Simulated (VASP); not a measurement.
# DyAs (Fm-3m) in VASP: a series of runs

One crystal, DyAs, is run at these levels: RPBE, PBEsol; tasks: single point.

All numbers are computed with VASP 6.6.1; they aren't measurements. Logs are shortened: lines on timing, memory, paths and dates and some standing lists are left out, and cuts for length are marked.

### 1 Starting point

The structure is cubic, space group Fm-3m (No. 225). Conventional cell: a = 5.780 Å, b = 5.780 Å, c = 5.780 Å, α = 90.00°, β = 90.00°, γ = 90.00°. Dy (site symmetry m-3m) has 6 As at 2.89 Å as nearest neighbours. Around As (site symmetry m-3m) lie 6 Dy at 2.89 Å.

### 2 Single point, RPBE, collinear spin, ferromagnetic start

Input file INCAR:

```
SYSTEM = DyAs
PREC = Accurate
ENCUT = 600
EDIFF = 1E-7
ISMEAR = 0
SIGMA = 0.02
LREAL = .False.
LASPH = .True.
NELM = 120
ALGO = Fast
ISIF = 2
LWAVE = .False.
LCHARG = .False.
ISPIN = 2
MAGMOM = 5 0
LORBIT = 11
LMAXMIX = 6
GGA = RP
```

Input file KPOINTS:

```
Automatic mesh
0
Gamma
  8 8 8
  0 0 0
```

Input file POSCAR:

```
DyAs
4.0871
    0.000000000000      0.707102835752      0.707102835752
    0.707102835752      0.000000000000      0.707102835752
    0.707102835752      0.707102835752      0.000000000000
Dy As
1 1
Direct
    0.0000000000      0.0000000000      0.0000000000
    0.5000000000      0.5000000000      0.5000000000
```

Potentials or basis: VASP PAW PBE potentials, release 64 (Dy_3, As_d), 4f in core.

On the command line:

```bash
$ cat potpaw_PBE.64/Dy_3/POTCAR potpaw_PBE.64/As_d/POTCAR > POTCAR
$ mpirun -np 1 vasp_std > vasp.out
```

OUTCAR:

```text
SYSTEM = DyAs
   PREC = Accurate
   ENCUT = 600
   EDIFF = 1E-7
   ISMEAR = 0
   LREAL = .False.
   LASPH = .True.
   NELM = 120
   ISIF = 2
   ISPIN = 2
   LORBIT = 11
   GGA = RP

 ion  position               nearest neighbor table
   1  0.000  0.000  0.000-   2 2.89   2 2.89   2 2.89   2 2.89   2 2.89   2 2.89
   2  0.500  0.500  0.500-   1 2.89   1 2.89   1 2.89   1 2.89   1 2.89   1 2.89

  LATTYP: Found a face centered cubic cell.
 ALAT       =     5.7800000000

  Lattice vectors:

 A1 = (   0.0000000000,   2.8900000000,   2.8900000000)
 A2 = (   2.8900000000,   0.0000000000,   2.8900000000)
 A3 = (   2.8900000000,   2.8900000000,   0.0000000000)

Analysis of symmetry for initial positions (statically):
=====================================================================
 Subroutine PRICEL returns:
 Original cell was already a primitive cell.

 Routine SETGRP: Setting up the symmetry group for a
 face centered cubic supercell.

 Subroutine GETGRP returns: Found 48 space group operations
 (whereof 48 operations were pure point group operations)
 out of a pool of 48 trial point group operations.

The static configuration has the point symmetry O_h .

Analysis of symmetry for dynamics (positions and initial velocities):
=====================================================================
 Subroutine PRICEL returns:
 Original cell was already a primitive cell.

 Routine SETGRP: Setting up the symmetry group for a
 face centered cubic supercell.

 Subroutine GETGRP returns: Found 48 space group operations
 (whereof 48 operations were pure point group operations)
 out of a pool of 48 trial point group operations.

The dynamic configuration has the point symmetry O_h .

Analysis of structural, dynamic, and magnetic symmetry:
=====================================================================
 Subroutine PRICEL returns:
 Original cell was already a primitive cell.

 Routine SETGRP: Setting up the symmetry group for a
 face centered cubic supercell.

 Subroutine GETGRP returns: Found 48 space group operations
 (whereof 48 operations were pure point group operations)
 out of a pool of 48 trial point group operations.

The overall configuration has the point symmetry O_h .

 Subroutine INISYM returns: Found 48 space group operations
 (whereof 48 operations are pure point group operations),
 and found     1 'primitive' translations

----------------------------------------------------------------------------------------

                                     Primitive cell

  volume of cell :      48.2751

[... 114 lines left out ...]
   LHFCALC =     F    Hartree Fock is set to
   AEXX    =    0.0000 exact exchange contribution
   IVDW    =     0    specifies the selected vdW correction
   LEPSILON=     F    determine dielectric tensor
   LRPA    =     F    only Hartree local field effects (RPA)
 spin polarized calculation
 RMM-DIIS sequential band-by-band and
 Gauss-broadening in eV      SIGMA  =   0.02
  energy-cutoff  :      600.00
  volume of cell :       48.28
 maximum number of plane-waves:      1639
 NGX is ok and might be reduce to    36
   NGX = 17   NGY = 17   NGZ = 17

 number of electron      24.0000000 magnetization       0.0004795

 number of electron      24.0000000 magnetization      -0.0000706

 Free energy of the ion-electron system (eV)
  ---------------------------------------------------
  ext. energy  EPLUGINS =         0.00000000
  ---------------------------------------------------
  free energy    TOTEN  =       -11.54308761 eV

  energy without entropy =      -11.54282315  energy(sigma->0) =      -11.54295538

 E-fermi :   3.2974     XC(G=0): -10.4266

 val. band max:        3.2974010602   @ k =   0.1250   0.1250   0.0000
 cond. band min:       3.2974797078   @ k =   0.1250   0.1250   0.0000
 fundamental gap:      0.0000786476
 Fermi energy:         3.2974403847

 spin component 1

 k-point     1 :       0.0000    0.0000    0.0000
  band No.  band energies     occupation
      1     -31.0561      1.00000
      2     -31.0561      1.00000
      3     -31.0409      1.00000
      4     -31.0409      1.00000
      5     -31.0409      1.00000
      6     -19.5920      1.00000
[... 517 lines left out ...]
     18      10.5585      0.00000
     19      13.1907      0.00000

 [... further k-points ...]

 spin component 2

 k-point     1 :       0.0000    0.0000    0.0000
  band No.  band energies     occupation
      1     -31.0561      1.00000
      2     -31.0561      1.00000
      3     -31.0409      1.00000
      4     -31.0409      1.00000
      5     -31.0409      1.00000
      6     -19.5920      1.00000
[... 517 lines left out ...]
     18      10.5585      0.00000
     19      13.2811      0.00000

 [... further k-points ...]

------------------------ aborting loop because EDIFF is reached ----------------------------------------

  FORCE on cell =-STRESS in cart. coord.  units (eV):
  Direction    XX          YY          ZZ          XY          YZ          ZX
  --------------------------------------------------------------------------------------
  -------------------------------------------------------------------------------------
  Total        1.1198860      1.1198860      1.1198860      0.0000000     -0.0000000      0.0000000
  in kB       37.1672885     37.1672885     37.1672885      0.0000000     -0.0000000      0.0000000
  external PRESSURE =      37.1672885 kB  Pullay stress =       0.0000000 kB

 VOLUME and BASIS-vectors are now :
 -----------------------------------------------------------------------------
  energy-cutoff  :      600.00
  volume of cell :       48.28
      direct lattice vectors                 reciprocal lattice vectors
     0.000000000  2.890000000  2.890000000    -0.173010381  0.173010381  0.173010381
     2.890000000  0.000000000  2.890000000     0.173010381 -0.173010381  0.173010381
     2.890000000  2.890000000  0.000000000     0.173010381  0.173010381 -0.173010381

 POSITION                                       TOTAL-FORCE (eV/Angst)
 -----------------------------------------------------------------------------------
      0.00000      0.00000      0.00000        -0.000000      0.000000      0.000000
      2.89000      2.89000      2.89000         0.000000     -0.000000     -0.000000
 -----------------------------------------------------------------------------------
    total drift:                                0.000000      0.000000      0.000000

  FREE ENERGIE OF THE ION-ELECTRON SYSTEM (eV)
  ---------------------------------------------------
  free  energy   TOTEN  =       -11.5430876106 eV

  energy  without entropy=      -11.5428231477  energy(sigma->0) =      -11.54295538

 total charge

# of ion       s       p       d       tot
------------------------------------------
    1        0.290   6.578   1.168   8.036
    2        1.451   2.300  10.012  13.763
--------------------------------------------------
tot          1.741   8.878  11.180  21.799

 magnetization (x)

# of ion       s       p       d       tot
------------------------------------------
    1        0.000   0.000   0.000   0.000
    2       -0.000  -0.000  -0.000  -0.000
--------------------------------------------------
tot          0.000  -0.000   0.000  -0.000
```

OSZICAR:

```text
N       E                     dE             d eps       ncg     rms          rms(c)
DAV:   1     0.172093957641E+03    0.17209E+03   -0.11415E+04  2686   0.473E+03
DAV:   2     0.143148614779E+02   -0.15778E+03   -0.15280E+03  2293   0.865E+02
DAV:   3    -0.774900197254E+01   -0.22064E+02   -0.21768E+02  2463   0.134E+02
DAV:   4    -0.877915197872E+01   -0.10302E+01   -0.10279E+01  2645   0.325E+01
DAV:   5    -0.880071238998E+01   -0.21560E-01   -0.21558E-01  2712   0.554E+00    0.282E+01
RMM:   6    -0.112902646115E+02   -0.24896E+01   -0.67670E-01  3021   0.520E+00    0.153E+01
RMM:   7    -0.114830756788E+02   -0.19281E+00   -0.52545E-01  2977   0.475E+00    0.910E+00
RMM:   8    -0.115410681069E+02   -0.57992E-01   -0.15793E-01  3019   0.313E+00    0.272E+00
RMM:   9    -0.115432297908E+02   -0.21617E-02   -0.26323E-02  3223   0.126E+00    0.629E-01
RMM:  10    -0.115425407595E+02    0.68903E-03   -0.86609E-03  3123   0.653E-01    0.189E-01
RMM:  11    -0.115429962391E+02   -0.45548E-03   -0.13238E-03  3220   0.331E-01    0.895E-02
RMM:  12    -0.115430580555E+02   -0.61816E-04   -0.47147E-04  3372   0.204E-01    0.654E-02
RMM:  13    -0.115430804308E+02   -0.22375E-04   -0.11921E-04  3665   0.918E-02    0.207E-02
RMM:  14    -0.115430867964E+02   -0.63656E-05   -0.48088E-05  3476   0.404E-02    0.812E-03
RMM:  15    -0.115430871558E+02   -0.35945E-06   -0.11391E-05  3349   0.257E-02    0.570E-03
RMM:  16    -0.115430874514E+02   -0.29561E-06   -0.48424E-06  3075   0.127E-02    0.300E-03
RMM:  17    -0.115430875537E+02   -0.10222E-06   -0.14463E-06  2453   0.719E-03    0.137E-03
RMM:  18    -0.115430876106E+02   -0.56923E-07   -0.73554E-07  2041   0.437E-03
   1 F= -.11543088E+02 E0= -.11542955E+02  d E =-.264463E-03  mag=    -0.0000
```

It took 95 s on 1 thread of Intel Xeon Platinum 8488C (Sapphire Rapids), shared host; peak memory 0.27 GiB.

What came out:

| Property | Result |
| --- | --- |
| Free energy | -11.5431 eV |
| Pressure | 3.7 GPa |
| Band gap on the k mesh | none (metal or under the smearing width) |
| Net moment | 0.00 μB per cell |
| Valence electrons inside the program's atomic spheres | Dy 8.04; As 13.76 |

Caveat: the magnetic or orbital state may not be the lowest; the PAW data sets were made with another functional, which shifts forces and pressure a little; spin-orbit coupling is left out, which moves the levels of the heavy elements; the 4f electrons are frozen in the core as for a trivalent ion, so they carry no moment and show no levels.

(Continued in part 2 of 2.)
